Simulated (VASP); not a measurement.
# Ba3Ca (I4/mmm) in VASP: further runs

Ba3Ca is run at these levels: PBEsol; tasks: single point.

Program: VASP 6.6.1. These are calculated values, not measurements. Logs are shortened: lines on timing, memory, paths and dates and some standing lists are left out, and cuts for length are marked.

### 1 The cell of the first run

Symmetry: I4/mmm, No. 139, tetragonal system. The conventional cell has a = 6.156 Å, b = 6.156 Å, c = 12.795 Å, α = 90.00°, β = 90.00°, γ = 90.00°. Ba (site symmetry -4m2) has 8 Ba at 4.35 to 4.44 Å and 4 Ca at 4.44 Å within 5.7 Å. Ba (site symmetry 4/mmm) has 4 Ca at 4.35 Å and 8 Ba at 4.44 Å within 5.7 Å. Within 5.7 Å of Ca (site symmetry 4/mmm) lie 12 Ba at 4.35 to 4.44 Å.

### 2 Single point, PBEsol

INCAR reads:

```
SYSTEM = Ba3Ca
  PREC = Accurate
  ENCUT = 500
  EDIFF = 1E-6
  ISMEAR = -1
  SIGMA = 0.2
  LREAL = .FALSE.
  LASPH = .TRUE.
  NELM = 120
  ALGO = Normal
  ISIF = 2
  LWAVE = .FALSE.
  LCHARG = .TRUE.
  GGA = PS
  LELF = .TRUE.
  LVHAR = .TRUE.
  NBANDS = 28
  ISYM = 0
  GGA_COMPAT = .FALSE.
```

KPOINTS reads:

```
regular mesh
0
G
  5 5 6
  0 0 0
```

POSCAR reads:

```
Ba3Ca
1.0
   -3.0778850000      3.0778850000      6.3976150000
    3.0778850000     -3.0778850000      6.3976150000
    3.0778850000      3.0778850000     -6.3976150000
Ba Ca
3 1
Direct
    0.7500000000      0.2500000000      0.5000000000
    0.2500000000      0.7500000000      0.5000000000
    0.5000000000      0.5000000000      0.0000000000
    0.0000000000      0.0000000000      0.0000000000
```

Potentials or basis: VASP PAW PBE potentials, release 64 (Ba_sv, Ca_sv).

Started as:

```bash
$ cat potpaw_PBE.64/Ba_sv/POTCAR potpaw_PBE.64/Ca_sv/POTCAR > POTCAR
$ mpirun -np 1 vasp_std > vasp.out
```

OUTCAR:

```text
SYSTEM = Ba3Ca
   PREC = Accurate
   ENCUT = 500
   EDIFF = 1E-6
   ISMEAR = -1
   LREAL = .FALSE.
   LASPH = .TRUE.
   NELM = 120
   ISIF = 2
   GGA = PS
   ISYM = 0

 ion  position               nearest neighbor table
   1  0.750  0.250  0.500-   2 4.35   2 4.35   2 4.35   2 4.35   3 4.44   3 4.44   3 4.44   3 4.44

   2  0.250  0.750  0.500-   1 4.35   1 4.35   1 4.35   1 4.35   3 4.44   3 4.44   3 4.44   3 4.44

   3  0.500  0.500  0.000-   2 4.44   1 4.44   1 4.44   2 4.44   1 4.44   2 4.44   2 4.44   1 4.44

   4  0.000  0.000  0.000-

IMPORTANT INFORMATION: All symmetrisations will be switched off!
NOSYMM: (Re-)initialisation of all symmetry stuff for point group C_1.

----------------------------------------------------------------------------------------

                                     Primitive cell

  volume of cell :     242.4281

  direct lattice vectors                    reciprocal lattice vectors
    -3.077885000  3.077885000  6.397615000     0.000000000  0.162449214  0.078154125
     3.077885000 -3.077885000  6.397615000     0.162449214  0.000000000  0.078154125
     3.077885000  3.077885000 -6.397615000     0.162449214  0.162449214  0.000000000

  length of vectors
     7.737973238  7.737973238  7.737973238     0.180271502  0.180271502  0.229737882

  position of ions in fractional coordinates (direct lattice)
     0.750000000  0.250000000  0.500000000
     0.250000000  0.750000000  0.500000000
     0.500000000  0.500000000  0.000000000
     0.000000000  0.000000000  0.000000000

  ion indices of the primitive-cell ions
   primitive index   ion index
                 1           1
                 2           2
                 3           3
                 4           4

----------------------------------------------------------------------------------------

 KPOINTS: regular mesh

Automatic generation of k-mesh.
 Grid dimensions read from file:
 generate k-points for:    5    5    6

 Generating k-lattice:

  Cartesian coordinates                     Fractional coordinates (reciprocal lattice)
     0.000000000  0.032489843  0.015630825     0.200000000  0.000000000  0.000000000
     0.032489843  0.000000000  0.015630825     0.000000000  0.200000000  0.000000000
     0.027074869  0.027074869  0.000000000     0.000000000  0.000000000  0.166666667

  Length of vectors
     0.036054300  0.036054300  0.038289647

  Shift w.r.t. Gamma in fractional coordinates (k-lattice)
     0.000000000  0.000000000  0.000000000

 -----------------------------------------------------------------------------
|                                                                             |
|           W    W    AA    RRRRR   N    N  II  N    N   GGGG   !!!           |
|           W    W   A  A   R    R  NN   N  II  NN   N  G    G  !!!           |
|           W    W  A    A  R    R  N N  N  II  N N  N  G       !!!           |
|           W WW W  AAAAAA  RRRRR   N  N N  II  N  N N  G  GGG   !            |
|           WW  WW  A    A  R   R   N   NN  II  N   NN  G    G                |
|           W    W  A    A  R    R  N    N  II  N    N   GGGG   !!!           |
|                                                                             |
|     Your reciprocal lattice and k-lattice belong to different lattice       |
|     classes:                                                                |
|                                                                             |
|        The reciprocal lattice is body-centered tetragonal,                  |
|        whereas your k-lattice is base-centered monoclinic.                  |
|                                                                             |
|     Results are often still useful ...                                      |
|                                                                             |
 -----------------------------------------------------------------------------

 WARNING: IBZKPT: internal override: KBLOWUP is changed to .FALSE.
      ... skipping the blow-up phase ...

 Subroutine IBZKPT returns following result:
 ===========================================

 Found     76 irreducible k-points:

 Following reciprocal coordinates:
            Coordinates               Weight
  0.000000  0.000000  0.000000      1.000000
  0.200000  0.000000  0.000000      2.000000
  0.400000  0.000000 -0.000000      2.000000
  0.000000  0.200000  0.000000      2.000000
  0.200000  0.200000  0.000000      2.000000
  0.400000  0.200000 -0.000000      2.000000
[... 16 lines left out ...]
 -0.200000  0.200000  0.166667      2.000000
  0.000000  0.400000  0.166667      2.000000
 [... further k-points ...]
   k-points           NKPTS =     76   k-points in BZ     NKDIM =     76   number of bands    NBANDS=     28
   number of dos      NEDOS =    301   number of ions     NIONS =      4
   total plane-waves  NPLWV = 175616
   dimension x,y,z NGX =    56 NGY =   56 NGZ =   56
   dimension x,y,z NGXF=   112 NGYF=  112 NGZF=  112
   ions per type =               3   1
   NGX,Y,Z   is equivalent  to a cutoff of  12.03, 12.03, 12.03 a.u.
   NGXF,Y,Z  is equivalent  to a cutoff of  24.06, 24.06, 24.06 a.u.
 SYSTEM =  Ba3Ca
   PREC   = accura    normal or accurate (medium, high low for compatibility)
   ISTART =      0    job   : 0-new  1-cont  2-samecut
   ICHARG =      2    charge: 1-file 2-atom 10-const
   ISPIN  =      1    spin polarized calculation?
   LNONCOLLINEAR =      F non collinear calculations
   LSORBIT =      F    spin-orbit coupling
   LASPH  =      T    aspherical Exc in radial PAW
   ENCUT  =  500.0 eV  36.75 Ry    6.06 a.u.  14.11 14.11 14.11*2*pi/ulx,y,z
   NELM   =    120;   NELMIN=  2; NELMDL= -5     # of ELM steps
   EDIFF  = 0.1E-05   stopping-criterion for ELM
   LREAL  =      F    real-space projection
   EDIFFG = 0.1E-04   stopping-criterion for IOM
   NSW    =      0    number of steps for IOM
   IBRION =     -1    ionic relax: 0-MD 1-quasi-New 2-CG
   NFREE  =      0    steps in history (QN), initial steepest desc. (CG)
   ISIF   =      2    stress and relaxation
   ISYM   =      0    0-nonsym 1-usesym 2-fastsym
   POTIM  = 0.5000    time-step for ionic-motion
   TEBEG  =    0.0;   TEEND  =   0.0 temperature during run
   PSTRESS=    0.0 pullay stress
   NELECT =      40.0000    total number of electrons
   NUPDOWN=      -1.0000    fix difference up-down
   EMIN   =  10.00;   EMAX   =-10.00  energy-range for DOS
   EFERMI =   0.00;   METHOD = LEGACY
   ISMEAR =    -1;   SIGMA  =   0.20  broadening in eV -4-tet -1-fermi 0-gaus
   EFERMI_NEDOS =   21; number of points for ismear=-14 and -15
   IALGO  =     38    algorithm
   IMIX   =      4    mixing-type and parameters
     AMIX     =   0.40;   BMIX     =  1.00
     AMIX_MAG =   1.60;   BMIX_MAG =  1.00
  volume/ion in A,a.u.               =      60.61       409.00
  Fermi-wavevector in a.u.,A,eV,Ry     =   0.897912  1.696808 10.969647  0.806246
  Thomas-Fermi vector in A             =   2.020556
   LORBIT       =      0    0 simple, 1 ext, 2 COOP (PROOUT), +10 PAW based schemes
   GGA     = PS    functional components
   LHFCALC =     F    Hartree Fock is set to
   AEXX    =    0.0000 exact exchange contribution
   IVDW    =     0    specifies the selected vdW correction
   LEPSILON=     F    determine dielectric tensor
   LRPA    =     F    only Hartree local field effects (RPA)
 non-spin polarized calculation
  energy-cutoff  :      500.00
  volume of cell :      242.43
 maximum number of plane-waves:      6188
   NGX = 29   NGY = 29   NGZ = 29

 number of electron      40.0000000 magnetization

 Free energy of the ion-electron system (eV)
  ---------------------------------------------------
  ext. energy  EPLUGINS =         0.00000000
  ---------------------------------------------------
  free energy    TOTEN  =        -8.79631190 eV

  energy without entropy =       -7.90842724  energy(sigma->0) =       -8.35236957

 E-fermi :   1.4382     XC(G=0):  -7.4107

 val. band max:        1.4201929904   @ k =   0.2000  -0.4000   0.1667
 cond. band min:       1.4400128811   @ k =  -0.4000   0.2000   0.0000
 fundamental gap:      0.0198198907
 Fermi energy:         1.4382277235

 k-point     1 :       0.0000    0.0000    0.0000
  band No.  band energies     occupation
      1     -40.8564      2.00000
      2     -27.3900      2.00000
      3     -27.3468      2.00000
      4     -27.3379      2.00000
      5     -21.9037      2.00000
      6     -21.9036      2.00000
[... 20 lines left out ...]
     27       3.2060      0.00029
     28       3.3449      0.00014

 k-point     2 :       0.2000    0.0000    0.0000
  band No.  band energies     occupation
      1     -40.8564      2.00000
      2     -27.3850      2.00000
      3     -27.3483      2.00000
      4     -27.3414      2.00000
      5     -21.9037      2.00000
      6     -21.9036      2.00000
[... 20 lines left out ...]
     27       3.0441      0.00065
     28       3.3909      0.00012

 k-point     3 :       0.4000    0.0000   -0.0000
  band No.  band energies     occupation
      1     -40.8564      2.00000
      2     -27.3732      2.00000
      3     -27.3537      2.00000
      4     -27.3477      2.00000
      5     -21.9038      2.00000
      6     -21.9036      2.00000
[... 20 lines left out ...]
     27       2.6705      0.00421
     28       3.3639      0.00013

 k-point     4 :       0.0000    0.2000    0.0000
  band No.  band energies     occupation
      1     -40.8564      2.00000
      2     -27.3850      2.00000
      3     -27.3483      2.00000
      4     -27.3414      2.00000
      5     -21.9037      2.00000
      6     -21.9036      2.00000
[... 578 lines left out ...]
     27       2.9249      0.00118
     28       3.2986      0.00018

 k-point    23 :      -0.2000    0.2000    0.1667
  band No.  band energies     occupation
      1     -40.8564      2.00000
      2     -27.3773      2.00000
      3     -27.3489      2.00000
      4     -27.3483      2.00000
      5     -21.9037      2.00000
      6     -21.9036      2.00000
[... 20 lines left out ...]
     27       2.7015      0.00361
     28       3.5952      0.00004

 k-point    24 :       0.0000    0.4000    0.1667
  band No.  band energies     occupation
      1     -40.8564      2.00000
      2     -27.3684      2.00000
      3     -27.3567      2.00000
      4     -27.3494      2.00000
      5     -21.9038      2.00000
      6     -21.9037      2.00000
[... 20 lines left out ...]
     27       2.9331      0.00113
     28       3.2468      0.00024

 [... further k-points ...]
[... 5 lines left out ...]
  --------------------------------------------------------------------------------------
  -------------------------------------------------------------------------------------
  Total       -1.2692643     -1.2692660     -1.5679247      0.0018189      0.0000795      0.0000800
  in kB       -8.3884123     -8.3884238    -10.3622225      0.0120210      0.0005255      0.0005288
  external PRESSURE =      -9.0463528 kB  Pullay stress =       0.0000000 kB

 VOLUME and BASIS-vectors are now :
 -----------------------------------------------------------------------------
  energy-cutoff  :      500.00
  volume of cell :      242.43
      direct lattice vectors                 reciprocal lattice vectors
    -3.077885000  3.077885000  6.397615000     0.000000000  0.162449214  0.078154125
     3.077885000 -3.077885000  6.397615000     0.162449214  0.000000000  0.078154125
     3.077885000  3.077885000 -6.397615000     0.162449214  0.162449214  0.000000000

 POSITION                                       TOTAL-FORCE (eV/Angst)
 -----------------------------------------------------------------------------------
      0.00000      3.07789      3.19881        -0.000018      0.000016     -0.000001
      3.07789      0.00000      3.19881         0.000015     -0.000015      0.000005
      0.00000      0.00000      6.39762        -0.000002      0.000001     -0.000002
      0.00000      0.00000      0.00000         0.000004     -0.000002     -0.000001
 -----------------------------------------------------------------------------------
    total drift:                               -0.000006      0.000002      0.000004

  FREE ENERGIE OF THE ION-ELECTRON SYSTEM (eV)
  ---------------------------------------------------
  free  energy   TOTEN  =        -8.7963118972 eV

  energy  without entropy=       -7.9084272367  energy(sigma->0) =       -8.35236957
```

It took 10 min on 1 thread of AMD EPYC 9R14 (Zen 4), shared host; peak memory 0.68 GiB.

What came out:

| Quantity | Value |
| --- | --- |
| Free energy | -8.7963 eV |
| Pressure | -0.9 GPa |
| Band gap on the k mesh | zero (bands 20 and 21 overlap by 0.14 eV) |

Levels at points of the mesh, in eV from the Fermi level:
```csv
k point,band 17,band 18,band 19,band 20,band 21,band 22,band 23,band 24
"(0.00, 0.00, 0.00)",-3.00,-0.74,-0.30,0.08,0.26,0.45,0.45,1.00
"(0.00, 0.00, 0.50)",-1.39,-0.80,-0.74,-0.49,0.31,0.57,0.88,0.93
```

Caveat: the PAW data sets were made with another functional, which shifts forces and pressure a little; spin-orbit coupling is left out, which moves the levels of the heavy elements.

### 3 Single point, PBEsol

INCAR reads:

```
SYSTEM = Ba3Ca
PREC = Accurate
ENCUT = 500
EDIFF = 1E-6
ISMEAR = -1
SIGMA = 0.1
LREAL = .FALSE.
LASPH = .TRUE.
NELM = 120
ALGO = Normal
ISIF = 2
LWAVE = .FALSE.
LCHARG = .FALSE.
GGA = PS
NBANDS = 28
ISYM = 0
GGA_COMPAT = .FALSE.
```

KPOINTS is that of step 2.

POSCAR is that of step 2.

Potentials or basis: VASP PAW PBE potentials, release 64 (Ba_sv, Ca_sv).

Started as:

```bash
$ cat potpaw_PBE.64/Ba_sv/POTCAR potpaw_PBE.64/Ca_sv/POTCAR > POTCAR
$ mpirun -np 1 vasp_std > vasp.out
```

OUTCAR:

```text
SYSTEM = Ba3Ca
   PREC = Accurate
   ENCUT = 500
   EDIFF = 1E-6
   ISMEAR = -1
   LREAL = .FALSE.
   LASPH = .TRUE.
   NELM = 120
   ISIF = 2
   GGA = PS
   ISYM = 0

 ion  position               nearest neighbor table
   1  0.750  0.250  0.500-   2 4.35   2 4.35   2 4.35   2 4.35   3 4.44   3 4.44   3 4.44   3 4.44

   2  0.250  0.750  0.500-   1 4.35   1 4.35   1 4.35   1 4.35   3 4.44   3 4.44   3 4.44   3 4.44

   3  0.500  0.500  0.000-   2 4.44   1 4.44   1 4.44   2 4.44   1 4.44   2 4.44   2 4.44   1 4.44

   4  0.000  0.000  0.000-

IMPORTANT INFORMATION: All symmetrisations will be switched off!
NOSYMM: (Re-)initialisation of all symmetry stuff for point group C_1.

----------------------------------------------------------------------------------------

                                     Primitive cell

  volume of cell :     242.4281

  direct lattice vectors                    reciprocal lattice vectors
    -3.077885000  3.077885000  6.397615000     0.000000000  0.162449214  0.078154125
     3.077885000 -3.077885000  6.397615000     0.162449214  0.000000000  0.078154125
     3.077885000  3.077885000 -6.397615000     0.162449214  0.162449214  0.000000000

  length of vectors
     7.737973238  7.737973238  7.737973238     0.180271502  0.180271502  0.229737882

  position of ions in fractional coordinates (direct lattice)
     0.750000000  0.250000000  0.500000000
     0.250000000  0.750000000  0.500000000
     0.500000000  0.500000000  0.000000000
     0.000000000  0.000000000  0.000000000

  ion indices of the primitive-cell ions
   primitive index   ion index
                 1           1
                 2           2
                 3           3
                 4           4

[... 100 lines left out ...]
   ISYM   =      0    0-nonsym 1-usesym 2-fastsym
   POTIM  = 0.5000    time-step for ionic-motion
   TEBEG  =    0.0;   TEEND  =   0.0 temperature during run
   PSTRESS=    0.0 pullay stress
   NELECT =      40.0000    total number of electrons
   NUPDOWN=      -1.0000    fix difference up-down
   EMIN   =  10.00;   EMAX   =-10.00  energy-range for DOS
   EFERMI =   0.00;   METHOD = LEGACY
   ISMEAR =    -1;   SIGMA  =   0.10  broadening in eV -4-tet -1-fermi 0-gaus
   EFERMI_NEDOS =   21; number of points for ismear=-14 and -15
   IALGO  =     38    algorithm
   IMIX   =      4    mixing-type and parameters
     AMIX     =   0.40;   BMIX     =  1.00
     AMIX_MAG =   1.60;   BMIX_MAG =  1.00
  volume/ion in A,a.u.               =      60.61       409.00
  Fermi-wavevector in a.u.,A,eV,Ry     =   0.897912  1.696808 10.969647  0.806246
  Thomas-Fermi vector in A             =   2.020556
   LORBIT       =      0    0 simple, 1 ext, 2 COOP (PROOUT), +10 PAW based schemes
   GGA     = PS    functional components
   LHFCALC =     F    Hartree Fock is set to
   AEXX    =    0.0000 exact exchange contribution
   IVDW    =     0    specifies the selected vdW correction
   LEPSILON=     F    determine dielectric tensor
   LRPA    =     F    only Hartree local field effects (RPA)
 non-spin polarized calculation
  energy-cutoff  :      500.00
  volume of cell :      242.43
 maximum number of plane-waves:      6188
   NGX = 29   NGY = 29   NGZ = 29

 number of electron      40.0000000 magnetization

 Free energy of the ion-electron system (eV)
  ---------------------------------------------------
  ext. energy  EPLUGINS =         0.00000000
  ---------------------------------------------------
  free energy    TOTEN  =        -8.45951922 eV

  energy without entropy =       -8.23445759  energy(sigma->0) =       -8.34698840

 E-fermi :   1.4842     XC(G=0):  -7.4142

 val. band max:        1.4815537185   @ k =  -0.4000  -0.0000   0.3333
 cond. band min:       1.4926251483   @ k =  -0.2000   0.0000   0.1667
 fundamental gap:      0.0110714298
 Fermi energy:         1.4841557369

 k-point     1 :       0.0000    0.0000    0.0000
  band No.  band energies     occupation
      1     -40.8963      2.00000
      2     -27.4087      2.00000
      3     -27.3669      2.00000
      4     -27.3547      2.00000
      5     -21.9416      2.00000
      6     -21.9414      2.00000
[... 733 lines left out ...]
     27       2.9236      0.00000
     28       3.2353      0.00000

 [... further k-points ...]
[... 5 lines left out ...]
  --------------------------------------------------------------------------------------
  -------------------------------------------------------------------------------------
  Total       -1.4030398     -1.4030371     -1.6452608     -0.0000735     -0.0004365     -0.0004432
  in kB       -9.2725183     -9.2725002    -10.8733272     -0.0004856     -0.0028848     -0.0029292
  external PRESSURE =      -9.8061153 kB  Pullay stress =       0.0000000 kB

 VOLUME and BASIS-vectors are now :
 -----------------------------------------------------------------------------
  energy-cutoff  :      500.00
  volume of cell :      242.43
      direct lattice vectors                 reciprocal lattice vectors
    -3.077885000  3.077885000  6.397615000     0.000000000  0.162449214  0.078154125
     3.077885000 -3.077885000  6.397615000     0.162449214  0.000000000  0.078154125
     3.077885000  3.077885000 -6.397615000     0.162449214  0.162449214  0.000000000

 POSITION                                       TOTAL-FORCE (eV/Angst)
 -----------------------------------------------------------------------------------
      0.00000      3.07789      3.19881         0.000016     -0.000017     -0.000000
      3.07789      0.00000      3.19881        -0.000018      0.000018      0.000006
      0.00000      0.00000      6.39762        -0.000005      0.000001     -0.000004
      0.00000      0.00000      0.00000         0.000007     -0.000002     -0.000002
 -----------------------------------------------------------------------------------
    total drift:                               -0.000006      0.000001      0.000005

  FREE ENERGIE OF THE ION-ELECTRON SYSTEM (eV)
  ---------------------------------------------------
  free  energy   TOTEN  =        -8.4595192158 eV

  energy  without entropy=       -8.2344575902  energy(sigma->0) =       -8.34698840
```

Run time: 9.7 min. Hardware: 1 thread of AMD EPYC 9R14 (Zen 4), shared host; peak memory 0.68 GiB.

What came out:

```
Free energy            : -8.4595 eV
Pressure               : -1.0 GPa
Band gap on the k mesh : zero (bands 20 and 21 overlap by 0.14 eV)
```

Stress tensor (GPa, compression positive):
```
-0.93  0.00  0.00
 0.00 -0.93  0.00
 0.00  0.00 -1.09
```

Caveat: the PAW data sets were made with another functional, which shifts forces and pressure a little; spin-orbit coupling is left out, which moves the levels of the heavy elements.
